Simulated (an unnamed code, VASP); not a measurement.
# HgF2 in two plane-wave programs

Wanted: the spread between two codes on one cell, functional and k mesh. The cell is taken from a series of VASP runs on this material, whose earlier steps may have relaxed, scaled or displaced it; both programs get it as it stands.

Calculated with the unnamed code; plane waves, with VASP 6.6.1 beside it; relaxation of cell and atoms at r2SCAN and relaxation of cell and atoms at r2SCAN with rVV10.

### 1. Set-up

It takes space group Fm-3m (No. 225, cubic). Conventional cell: a = 5.595 Å, b = 5.595 Å, c = 5.595 Å, α = 90.00°, β = 90.00°, γ = 90.00°. Hg has 8 F at 2.42 Å nearest. Nearest to F lie 4 Hg at 2.42 Å. Farther neighbours and most contacts between anions are not listed.

### 2. The unnamed code: relaxation of cell and atoms, r2SCAN

The unnamed code runs on its default PAW (the set named soft_2) files.

The relaxed volume is the usual yardstick between codes: its relative difference is about their pressure difference at one cell divided by the bulk modulus.

input.yaml reads:

```yaml
crystal:
  lattice:
    - [0.0, 2.7974275263, 2.7974275263]
    - [2.7974275263, 0.0, 2.7974275263]
    - [2.7974275263, 2.7974275263, 0.0]
  atoms:
    - { symbol: Hg, position: [0.0, 0.0, 0.0] }
    - { symbol: F, position: [0.75, 0.75, 0.75] }
    - { symbol: F, position: [0.25, 0.25, 0.25] }
hamiltonian:
  xc: r2scan
  pseudopotentials: { kind: paw }
kpoints:
  mp_grid: { grid: [6, 6, 6] }
scf:
  occupations: { method: gaussian, width: 0.03 }
relax:
  f_tol: 0.01
  max_steps: 60
  cell: { stress_tol: 0.05 }
output:
  forces: true
  stress: true
  write_density: true
  write_potential: true
  elf: true
  volumetric_format: npy
```

Command:

```sh
$ dft run input.yaml --threads 4 --pin off --max-ram 9216MiB --backend cpu --events-out ev --progress --plain --runs-dir out
```

Numbers of over 12 decimals in the logs are rounded to 6 here.

What it wrote:

```text
Engine: dft, aarch64-unknown-linux-gnu
Pseudopotentials: kind: paw
Pseudopotential: Hg, paw, valence charge 20, recommended cutoff 500 eV (meta_gga), Hg.paw
Pseudopotential: F, paw, valence charge 7, recommended cutoff 500 eV (meta_gga), F.paw
Functional definition: r2SCAN
  parameter k0 = 0.174
  parameter k1 = 0.065
  parameter a1 = 4.9479
  exchange = r2scan_x(k0 = k0, k1 = k1, a1 = a1)
  correlation = r2scan_c
Crystal: 3 atoms, lattice volume = 43.783 Å³
Basis set: ecut = 500 eV, 1139 PW (Γ), exchange–correlation on 120×120×120 points (64 copies of the dense FFT grid, shifted against one another)
Bands: 21, of which v1, the nominal top of the filled ones, is band 17 counted from 1 (16 counted from 0)
Symmetry: 48 space group operations
Space group: Fm-3m (ITA 225), of the structure as read, at distance tolerance 3.5e-5 Å
k-points: 16 of 216
Non-local potential: Hg, projectors of the file, l = 0: 3, l = 1: 2, l = 2: 2, l = 3: 1
Non-local potential: F, projectors of the file, l = 0: 2, l = 1: 2, l = 2: 1
PAW form: soft (Blöchl's): semilocal exchange-correlation on the pseudo side does not see the compensation charge
PAW frozen core: Hg, regenerated for the run's functional (the file was generated under x = pbe(κ = 0.804, μ = 0.219515), c = pbe(β = 0.066725))
PAW frozen core: F, regenerated for the run's functional (the file was generated under x = pbe(κ = 0.804, μ = 0.219515), c = pbe(β = 0.066725))
PAW one-centre angular grid: Hg, 590 points (default); XC on 160 Gauss nodes
PAW one-centre angular grid: F, 302 points (default); XC on 160 Gauss nodes
Initial density: superposition of atomic densities (neutral atoms: chi_scale 0, normalization atom), corrected by the library's trained network
Initial wavefunctions: pseudopotential atomic-orbital guess
Functional: x = r2scan, c = r2scan; τ floored in thin density (d = 2e-4 eV/Å³)
SCF iter   1: F=—  HF=-15446.345514 eV  |F-HF|=—  |Δ(HF+E_count)|=         —  Δρ=1.30e-2  dr2=5.44e-2  dr2_τ=1.16e-1  ethr=1.77e-3  ⟨swp⟩=5.5  Hψ=1430  notcnv=0
preconditioner: auto → none  [insulator: Δε(μ)=1.607 eV  Ē_g=15.824 eV  σ=0.030 eV  W_gap=1.00  n_scr=14 (ndim 8)  ℏωp=28.6 eV  f_vac=0.138  D(μ)=0.00/eV (n_scr^D=0)  ε∞_Penn≈4.3]
SCF iter   2: F=—  HF=-15446.366789 eV  |F-HF|=—  |Δ(HF+E_count)|=   2.13e-2  Δρ=7.90e-3  dr2=9.80e-3  dr2_τ=2.80e-3  ethr=1.60e-4  ⟨swp⟩=2.1  Hψ=738  notcnv=0
SCF iter   3: F=—  HF=-15446.365204 eV  |F-HF|=—  |Δ(HF+E_count)|=   1.59e-3  Δρ=2.92e-3  dr2=1.71e-3  dr2_τ=4.16e-4  ethr=2.88e-5  ⟨swp⟩=2.0  Hψ=602  notcnv=0
SCF iter   4: F=—  HF=-15446.365121 eV  |F-HF|=—  |Δ(HF+E_count)|=   8.24e-5  Δρ=1.02e-3  dr2=1.96e-4  dr2_τ=3.92e-5  ethr=5.02e-6  ⟨swp⟩=1.8  Hψ=380  notcnv=0
SCF iter   5: F=—  HF=-15446.365106 eV  |F-HF|=—  |Δ(HF+E_count)|=   1.56e-5  Δρ=1.49e-4  dr2=3.97e-6  dr2_τ=9.70e-7  ethr=5.77e-7  ⟨swp⟩=3.0  Hψ=639  notcnv=0
SCF iter   6: F=—  HF=-15446.365108 eV  |F-HF|=—  |Δ(HF+E_count)|=   1.86e-6  Δρ=2.97e-5  dr2=3.14e-7  dr2_τ=3.07e-8  ethr=1.17e-8  ⟨swp⟩=2.7  Hψ=576  notcnv=0
SCF iter   7: F=-15446.365108 eV  HF=-15446.365108 eV  |F-HF|=1.16e-9  |Δ(HF+E_count)|=   3.46e-8  Δρ=3.03e-6  dr2=2.84e-9  dr2_τ=2.13e-10  ethr=2.94e-10  ⟨swp⟩=7.1  Hψ=1849  notcnv=0
SCF 1 converged in 7 iterations: F = -15446.365108 eV  dr2 = 2.84e-9
  greatest PAW one-centre occupation: 1.002 electrons in one spin orbital (limit 2), on the Hg atom at site 0 (counted from 0), in its partial waves of l = 1
relax step   1: F+E_penalty+E_count = -15446.36510765 eV  Δ(F+E_penalty+E_count) = +0.000e0 eV  max|allowed force component| = 7.324e-18 eV/Å  Δτ_max = 0.0000 Å  P = -2.539 GPa  Ω = 43.783 Å³  (7 SCF iters, dr2 threshold 1.00e-7 eV, accepted)
[...]
relax step   2: F+E_penalty+E_count = -15446.37486308 eV  Δ(F+E_penalty+E_count) = -9.755e-3 eV  max|allowed force component| = 2.698e-17 eV/Å  Δτ_max = 0.0000 Å  P = +0.727 GPa  Ω = 42.377 Å³  energy of the carried Pulay correction = +1.334e-3 eV  (7 SCF iters, dr2 threshold 3.00e-7 eV, accepted)
[...]
relax step   3: F+E_penalty+E_count = -15446.37521865 eV  Δ(F+E_penalty+E_count) = -3.556e-4 eV  max|allowed force component| = 2.621e-17 eV/Å  Δτ_max = 0.0000 Å  P = -0.038 GPa  Ω = 42.682 Å³  energy of the carried Pulay correction = +1.038e-3 eV  (6 SCF iters, dr2 threshold 3.00e-7 eV, accepted)
[...]
relax step   4: F+E_penalty+E_count = -15446.37408958 eV  Δ(F+E_penalty+E_count) = +1.129e-3 eV  max|allowed force component| = 2.930e-17 eV/Å  Δτ_max = 0.0000 Å  P = -0.018 GPa  Ω = 42.682 Å³  stress off target by 1.79e-2 GPa  SCF on the basis re-selected at this cell (its energy is not comparable with the rows above)  (6 SCF iters)
basis re-selected at this cell: Δ(F+E_penalty+E_count) = +1.129e-3 eV, ΔP = +0.020 GPa vs the last step (what re-selecting the basis moved, of the pressure what is left beyond the Pulay correction that the steps carried, after the strain that the cell walked since its last selection, with what the two solves' SCF thresholds leave and, on support functions, any second-order correction that the steps lacked; it is no m [...]
SCF converged after 6 iterations
Free energy (F): -15446.374090 eV
Harris-Foulkes:  -15446.374090 eV  (|F-HF|=5.46e-12)
Internal energy: -15446.374090 eV  (E = F + TS)
E sigma→0 (E₀):  -15446.374090 eV
Fermi energy:    7.108392 eV
--- Per-component energies (eV) ---
  E_band       = -523.058958
  E_kinetic    = 1015.871849
  E_local      = -3836.799198  (includes V_loc(G=0)·N_el)
  E_nonlocal   = 225.673840
  E_hartree    = 1575.143748
  E_xc         = -363.355348
  E_vxc        = -515.977794  (∫ρ·V_xc dr)
  E_paw        = -10377.972503  (= ΣΔE_a)
  E_vpaw       = -597.898300  (= ΣTr[D̂ρ^β])
  E_aug_tail   = 0.002283  (compensation charges beyond the density's cutoff)
  E_vtau       = 35.780898  (kinetic-family band-sum trace: ∫τ·v_τ [+ j·A + Jᵃ·Aᵃ] dr)
  E_ewald      = -3684.727052
  E_core_change = -0.211711  (= ΣΔE_core)
  E_smearing   = -0.000000  (= −TS)
  E_closure    = 0.000000  (closes the sum)
  Σ components = -15446.374090   (vs F -15446.374090, Δ=0.00e0)
--- Forces (eV/Å), atoms counted from 1 ---
  atom   1  Hg    -0.00000000     0.00000000    -0.00000000
  atom   2  F     -0.00000000     0.00000000     0.00000000
  atom   3  F      0.00000000    -0.00000000    -0.00000000
  max |Σ_I F_I| component: 9.25e-18 eV/Å
--- Stress (GPa, compression-positive) ---
       -0.017948      -0.000000       0.000000
       -0.000000      -0.017948      -0.000000
       -0.000000      -0.000000      -0.017948
  P = ⅓ Tr σ = -0.0179 GPa (-0.179 kbar)
--- Band table (eV; the first three rows and the last of 16) ---
  k-point 0: bands = [... 13 lower, 4.8905, 6.3599, 6.3599, 6.3599, 7.8562, 19.0481, 19.0481, 19.0481]
  k-point 1: bands = [... 13 lower, 4.8291, 5.9787, 6.2941, 6.2941, 8.8908, 17.4556, 19.4287, 19.4287]
  k-point 2: bands = [... 13 lower, 4.4875, 4.9230, 6.2502, 6.2502, 10.6350, 15.8420, 20.2727, 20.2727]
  k-point 15: bands = [... 13 lower, 4.2474, 5.2290, 5.4907, 6.2173, 12.2542, 16.8697, 17.7195, 18.9789]
--- Relaxed structure (3 steps of the walk, 3 accepted, 1 SCFs on fresh bases) ---
  F+E_penalty+E_count = -15446.37408958 eV   max|allowed force component| = 2.930e-17 eV/Å   (the final SCF, on the basis selected at the relaxed cell)
  cell:  # Å, volume = 42.6825 Å³
    - [0, 2.773787, 2.773787]
    - [2.773787, 0, 2.773787]
    - [2.773787, 2.773787, 0]
  atoms:
    - { symbol: Hg, position: [0, 0, 0] }
    - { symbol: F, position: [0.75, 0.75, 0.75] }
    - { symbol: F, position: [0.25, 0.25, 0.25] }
```

Elapsed: 3.1 s, on 4 threads of Arm Neoverse V1, shared host; peak memory 0.45 GiB.

### 3. VASP: relaxation of cell and atoms, r2SCAN

The same cell, functional, mesh and smearing now go to VASP, with its own data sets and cutoff.

Lines of VASP's logs that name or quote its potential files are left out.

INCAR reads:

```
SYSTEM = HgF2
PREC = Accurate
ENCUT = 520
EDIFF = 1E-06
NELM = 100
ISMEAR = 0
SIGMA = 0.03
LREAL = .FALSE.
ALGO = Normal
METAGGA = R2SCAN
LASPH = .TRUE.
NBANDS = 19
LORBIT = 11
LWAVE = .FALSE.
LCHARG = .FALSE.
KPAR = 4
IBRION = 2
NSW = 50
ISIF = 3
EDIFFG = -0.006
```

POSCAR reads:

```
HgF2
1.0
    0.0000000000      2.7974275263      2.7974275263
    2.7974275263      0.0000000000      2.7974275263
    2.7974275263      2.7974275263      0.0000000000
Hg F
1 2
Direct
    0.0000000000      0.0000000000      0.0000000000
    0.7500000000      0.7500000000      0.7500000000
    0.2500000000      0.2500000000      0.2500000000
```

KPOINTS reads:

```
Automatic mesh
0
Gamma
6 6 6
0 0 0
```

Potentials, in the order of the species: Hg and F (PBE family, release 64).

Command:

```sh
$ mpirun -np 4 vasp_std
```

What it wrote:

```text
[banner, memory and clock lines left out]
running    4 mpi-ranks, on    1 nodes
 distrk:  each k-point on    1 cores,    4 groups
 distr:  one band on    1 cores,    1 groups

 POSCAR found type information on POSCAR HgF
 POSCAR found :  2 types and       3 ions
|                                                                             |
|               ----> ADVICE to this user running VASP <----                  |
|                                                                             |
|     You enforced a specific xc type in the INCAR file but a different       |
|     [... a line on the potential file left out ...]
|     I HOPE YOU KNOW WHAT YOU ARE DOING!                                     |
|                                                                             |

 LDA part: xc-table for (None), standard interpolation
 POSCAR, INCAR and KPOINTS ok, starting setup
 FFT: planning ... GRIDC
 FFT: planning ... GRID_SOFT
 FFT: planning ... GRID
 WAVECAR not read
 entering main loop
       N       E                     dE             d eps       ncg     rms          rms(c)
DAV:   1     0.140193705314E+03    0.14019E+03   -0.15291E+04   632   0.137E+03
DAV:   2    -0.611187974364E+02   -0.20131E+03   -0.19389E+03   655   0.346E+02
DAV:   3    -0.705944201115E+02   -0.94756E+01   -0.94329E+01   676   0.808E+01
DAV:   4    -0.706419054504E+02   -0.47485E-01   -0.47481E-01   647   0.592E+00
DAV:   5    -0.706420548264E+02   -0.14938E-03   -0.14937E-03   700   0.322E-01    0.896E+00
DAV:   6    -0.602282362218E+02    0.10414E+02   -0.47144E+00   614   0.342E+01    0.111E+01
DAV:   7    -0.602886817904E+02   -0.60446E-01   -0.90123E-01   644   0.814E+00    0.663E+00
DAV:   8    -0.603293175987E+02   -0.40636E-01   -0.15996E-01   693   0.686E+00    0.149E+00
DAV:   9    -0.603180129604E+02    0.11305E-01   -0.65236E-02   632   0.305E+00    0.380E-01
DAV:  10    -0.603194608416E+02   -0.14479E-02   -0.11551E-02   644   0.989E-01    0.292E-01
DAV:  11    -0.603196349196E+02   -0.17408E-03   -0.25206E-03   629   0.493E-01    0.311E-01
DAV:  12    -0.603194900108E+02    0.14491E-03   -0.47436E-04   650   0.354E-01    0.286E-02
DAV:  13    -0.603194990304E+02   -0.90196E-05   -0.26711E-05   647   0.513E-02    0.173E-02
DAV:  14    -0.603194992963E+02   -0.26584E-06   -0.13062E-06   373   0.184E-02
   1 F= -.60319499E+02 E0= -.60319499E+02  d E =-.603195E+02
 curvature:   0.00 expect dE= 0.000E+00 dE for cont linesearch  0.000E+00
 trial: gam= 0.00000 g(F)=  0.408E-46 g(S)=  0.126E-01 ort = 0.000E+00 (trialstep = 0.100E+01)
 search vector abs. value=  0.126E-01
 bond charge predicted
       N       E                     dE             d eps       ncg     rms          rms(c)
DAV:   1    -0.604810098804E+02   -0.16151E+00   -0.32593E+00   635   0.193E+01    0.311E+00
DAV:   2    -0.603366950806E+02    0.14431E+00   -0.45868E-01   620   0.591E+00    0.623E-01
DAV:   3    -0.603249144959E+02    0.11781E-01   -0.25304E-02   617   0.312E+00    0.810E-01
DAV:   4    -0.603234675009E+02    0.14470E-02   -0.38426E-03   632   0.791E-01    0.677E-01
DAV:   5    -0.603230241740E+02    0.44333E-03   -0.10887E-03   608   0.346E-01    0.797E-02
DAV:   6    -0.603229147944E+02    0.10938E-03   -0.22983E-04   761   0.318E-01    0.235E-02
DAV:   7    -0.603229157407E+02   -0.94628E-06   -0.69642E-05   635   0.115E-01    0.154E-02
DAV:   8    -0.603229157067E+02    0.34058E-07   -0.11706E-05   626   0.526E-02    0.388E-03
DAV:   9    -0.603229156628E+02    0.43861E-07   -0.33417E-07   322   0.679E-03
   2 F= -.60322916E+02 E0= -.60322916E+02  d E =-.341637E-02
 trial-energy change:   -0.003416  1 .order   -0.003570   -0.012606    0.005466
 step:   0.6866(harm=  0.6976)  dis= 0.00000  next Energy=   -60.323777 (dE=-0.428E-02)
 bond charge predicted
       N       E                     dE             d eps       ncg     rms          rms(c)
DAV:   1    -0.603390974801E+02   -0.16182E-01   -0.32073E-01   635   0.604E+00    0.986E-01
DAV:   2    -0.603250923053E+02    0.14005E-01   -0.45004E-02   620   0.185E+00    0.193E-01
DAV:   3    -0.603239284400E+02    0.11639E-02   -0.24722E-03   617   0.962E-01    0.281E-01
DAV:   4    -0.603237904209E+02    0.13802E-03   -0.34303E-04   629   0.229E-01    0.231E-01
DAV:   5    -0.603237416087E+02    0.48812E-04   -0.96106E-05   608   0.933E-02    0.187E-02
DAV:   6    -0.603237326951E+02    0.89136E-05   -0.19412E-05   761   0.937E-02    0.717E-03
DAV:   7    -0.603237328924E+02   -0.19721E-06   -0.66551E-06   611   0.371E-02
   3 F= -.60323733E+02 E0= -.60323733E+02  d E =-.423360E-02
 curvature:  -0.35 expect dE=-0.171E-05 dE for cont linesearch -0.171E-05
 trial: gam=-0.01935 g(F)=  0.458E-47 g(S)=  0.491E-05 ort = 0.249E-03 (trialstep = 0.937E+00)
 search vector abs. value=  0.201E-08
 reached required accuracy - stopping structural energy minimisation
```

From OUTCAR (step 3):

```text
ion  position               nearest neighbor table
   1  0.000  0.000  0.000-   2 2.42   2 2.42   2 2.42   2 2.42   3 2.42   3 2.42   3 2.42   3 2.42

  LATTYP: Found a face centered cubic cell.
 ALAT       =     5.5948550526

 Subroutine GETGRP returns: Found 48 space group operations
 (whereof 48 operations were pure point group operations)

The static configuration has the point symmetry O_h .

 Found     16 irreducible k-points:

   k-points           NKPTS =     16   k-points in BZ     NKDIM =     16   number of bands    NBANDS=     19

   dimension x,y,z NGX =    30 NGY =   30 NGZ =   30
   dimension x,y,z NGXF=    60 NGYF=   60 NGZF=   60

   ENCUT  =  520.0 eV  38.22 Ry    6.18 a.u.   7.36  7.36  7.36*2*pi/ulx,y,z

   NELECT =      26.0000    total number of electrons

 k-points in reciprocal lattice and weights: Automatic mesh
   0.00000000  0.00000000  0.00000000       0.005
   0.16666667  0.00000000  0.00000000       0.037
   0.33333333  0.00000000  0.00000000       0.037
   0.50000000  0.00000000  0.00000000       0.019
   0.16666667  0.16666667  0.00000000       0.028
   0.33333333  0.16666667  0.00000000       0.111
   0.50000000  0.16666667  0.00000000       0.111
  -0.33333333  0.16666667  0.00000000       0.111
  -0.16666667  0.16666667  0.00000000       0.056
[...]
-0.33333333  0.33333333  0.16666667       0.111
  -0.33333333  0.50000000  0.16666667       0.056

 average (electrostatic) potential at core
       1 -46.5397       2 -82.5393       3 -82.5393

 E-fermi :  -1.3614

 k-point     1 :       0.0000    0.0000    0.0000
  band No.  band energies     occupation
    ...
      9      -3.0274      2.00000
     10      -3.0274      2.00000
     11      -1.5995      2.00000
     12      -1.5995      2.00000
     13      -1.5995      2.00000
     14      -0.1631      0.00000
     15      11.0433      0.00000
     16      11.0433      0.00000
     17      11.0433      0.00000
     18      14.0082      0.00000
    ...

 k-point     2 :       0.1667    0.0000    0.0000
  band No.  band energies     occupation
    ...
      9      -3.0920      2.00000
     10      -3.0920      2.00000
     11      -1.9745      2.00000
     12      -1.6628      2.00000
     13      -1.6628      2.00000
     14       0.8744      0.00000
     15       9.4569      0.00000
     16      11.4145      0.00000
     17      11.4145      0.00000
     18      16.1120      0.00000
    ...

 k-point     3 :       0.3333    0.0000    0.0000
  band No.  band energies     occupation
    ...
      9      -3.4331      2.00000
     10      -3.4331      2.00000
     11      -3.0152      2.00000
     12      -1.7044      2.00000
     13      -1.7044      2.00000
     14       2.6046      0.00000
     15       7.8578      0.00000
     16      12.2348      0.00000
     17      12.2348      0.00000
     18      17.0184      0.00000
    ...

  Total       -0.0100899     -0.0100899     -0.0100899      0.0000000      0.0000000      0.0000000
  in kB       -0.3755481     -0.3755481     -0.3755481      0.0000000      0.0000000      0.0000000
  external PRESSURE =      -0.3755481 kB  Pullay stress =       0.0000000 kB

  energy-cutoff  :      520.00
  volume of cell :       43.05
      direct lattice vectors                 reciprocal lattice vectors
     0.000000000  2.781639561  2.781639561    -0.179750104  0.179750104  0.179750104
     2.781639561  0.000000000  2.781639561     0.179750104 -0.179750104  0.179750104
     2.781639561  2.781639561  0.000000000     0.179750104  0.179750104 -0.179750104

 POSITION                                       TOTAL-FORCE (eV/Angst)
 -----------------------------------------------------------------------------------
      0.00000      0.00000      0.00000         0.000000     -0.000000      0.000000
      4.17246      4.17246      4.17246         0.000000      0.000000     -0.000000
      1.39082      1.39082      1.39082        -0.000000     -0.000000      0.000000
 -----------------------------------------------------------------------------------
    total drift:                                0.000000     -0.000000      0.000000

  FREE ENERGIE OF THE ION-ELECTRON SYSTEM (eV)
  ---------------------------------------------------
  free  energy   TOTEN  =       -60.3237328924 eV

  energy  without entropy=      -60.3237328924  energy(sigma->0) =      -60.32373289

 reached required accuracy - stopping structural energy minimisation

 total charge
# of ion       s       p       d       tot
------------------------------------------
    1        0.337   0.204   9.594  10.134
    2        1.746   4.325   0.000   6.072
    3        1.746   4.325   0.000   6.072
--------------------------------------------------
tot          3.829   8.854   9.594  22.277

[... 3 further parts left out ...]
```

CONTCAR:

```
HgF2
   1.00000000000000
     0.0000000000000000    2.7816395611816396    2.7816395611816396
     2.7816395611816396    0.0000000000000000    2.7816395611816396
     2.7816395611816396    2.7816395611816396    0.0000000000000000
  Hg              F
     1     2
Direct
     0.0000000000000000    0.0000000000000000    0.0000000000000000
     0.7500000000000000    0.7500000000000000    0.7500000000000000
     0.2500000000000000    0.2500000000000000    0.2500000000000000
```

### 4. Side by side

Known differences besides the potentials themselves: VASP keeps PBE cores, the unnamed code makes them for the functional; both relaxations stop at a tolerance, which leaves soft axes loose, and VASP keeps its plane-wave basis; the data sets hold 34 valence electrons in the unnamed code (default PAW (the set named soft_2) files) and 26 in VASP; the cutoff is 500 eV in the unnamed code and 520 eV in VASP; the unnamed code adds a Pulay correction to the stress that steers its cell, VASP none. Total energies have different zeros and are not compared.

Both answers:

```tsv
quantity	unnamed code	VASP	difference
volume (Å³)	42.68	43.05	-0.84 %
edge a after relaxation, in the typed setting (Å)	3.923	3.934	-0.28 %
```

The walks stopped with -0.02 GPa left in the unnamed code and -0.04 GPa in VASP; each walk ends within a tolerance, so the volume difference is uncertain by about these residues over the bulk modulus, most in soft cells.

(Continued in part 2 of 2.)

[Lines on the potential files, build, host, timing and source positions are cut from VASP's logs without a mark.]

[Logs are printed without paths, hosts, clocks, repeated set-up lines and the standing remarks that a program may print on its own settings, such as how far it seeks lower states.]

[Hosts, paths, dates, database ids (printed as entryN), source tags and the programs' standing remarks are cut or masked in the printed files.]
